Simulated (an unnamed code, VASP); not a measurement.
**One calculation of LaSb2Au, two programs**

```
CELL_PARAMETERS angstrom
4.46089 0.00000 0.00000
0.00000 4.46089 0.00000
0.00000 0.00000 10.49054
ATOMIC_POSITIONS crystal
Au 0.75000 0.25000 0.00000
Au 0.25000 0.75000 0.00000
Sb 0.25000 0.25000 0.16940
Sb 0.75000 0.75000 0.83060
Sb 0.75000 0.25000 0.50000
Sb 0.25000 0.75000 0.50000
La 0.25000 0.25000 0.75315
La 0.75000 0.75000 0.24685
```

Alike in both runs: task single point; functional PBEsol; k mesh 4 × 4 × 2; occupations gaussian, width 0.0209 eV; no spin polarisation.

```csv
,VASP,unnamed code
version,VASP 6.6.1,unnamed code
potentials or method,"VASP PAW PBE potentials, release 64 (Au, Sb, La), cutoff 500 eV",PAW plane waves
valence electrons in the cell,64,120
```

VASP gave:

```
gap on the k mesh at the Fermi level (eV) : none
pressure (GPa)                            : -2.2
rms of the force components (eV/Å)        : 0.110
```

Question: Which values does the unnamed code return?

Answer: gap on the k mesh at the Fermi level (eV): none; pressure (GPa): -2.1; rms of the force components (eV/Å): 0.113.

VASP's potentials were made for PBE, not for PBEsol. A gap of «none» marks a metal or a gap that the smearing closes. VASP's potentials hold 64 valence electrons a cell and the unnamed code's 120, so a difference there can come from the potentials and not from the codes.

Neither program's run includes spin-orbit coupling.

How long it took:

- unnamed code: 11 s of wall time on 1 thread of an Arm Neoverse V2, started by `dft run input.yaml --threads 1 --pin off --max-ram 2560MiB --backend cpu --events-out ev --progress --plain --runs-dir out`.

Each run was timed once on a host shared with other jobs, which can slow it. A run may also have computed things that aren't shown. The unnamed code was a development build.
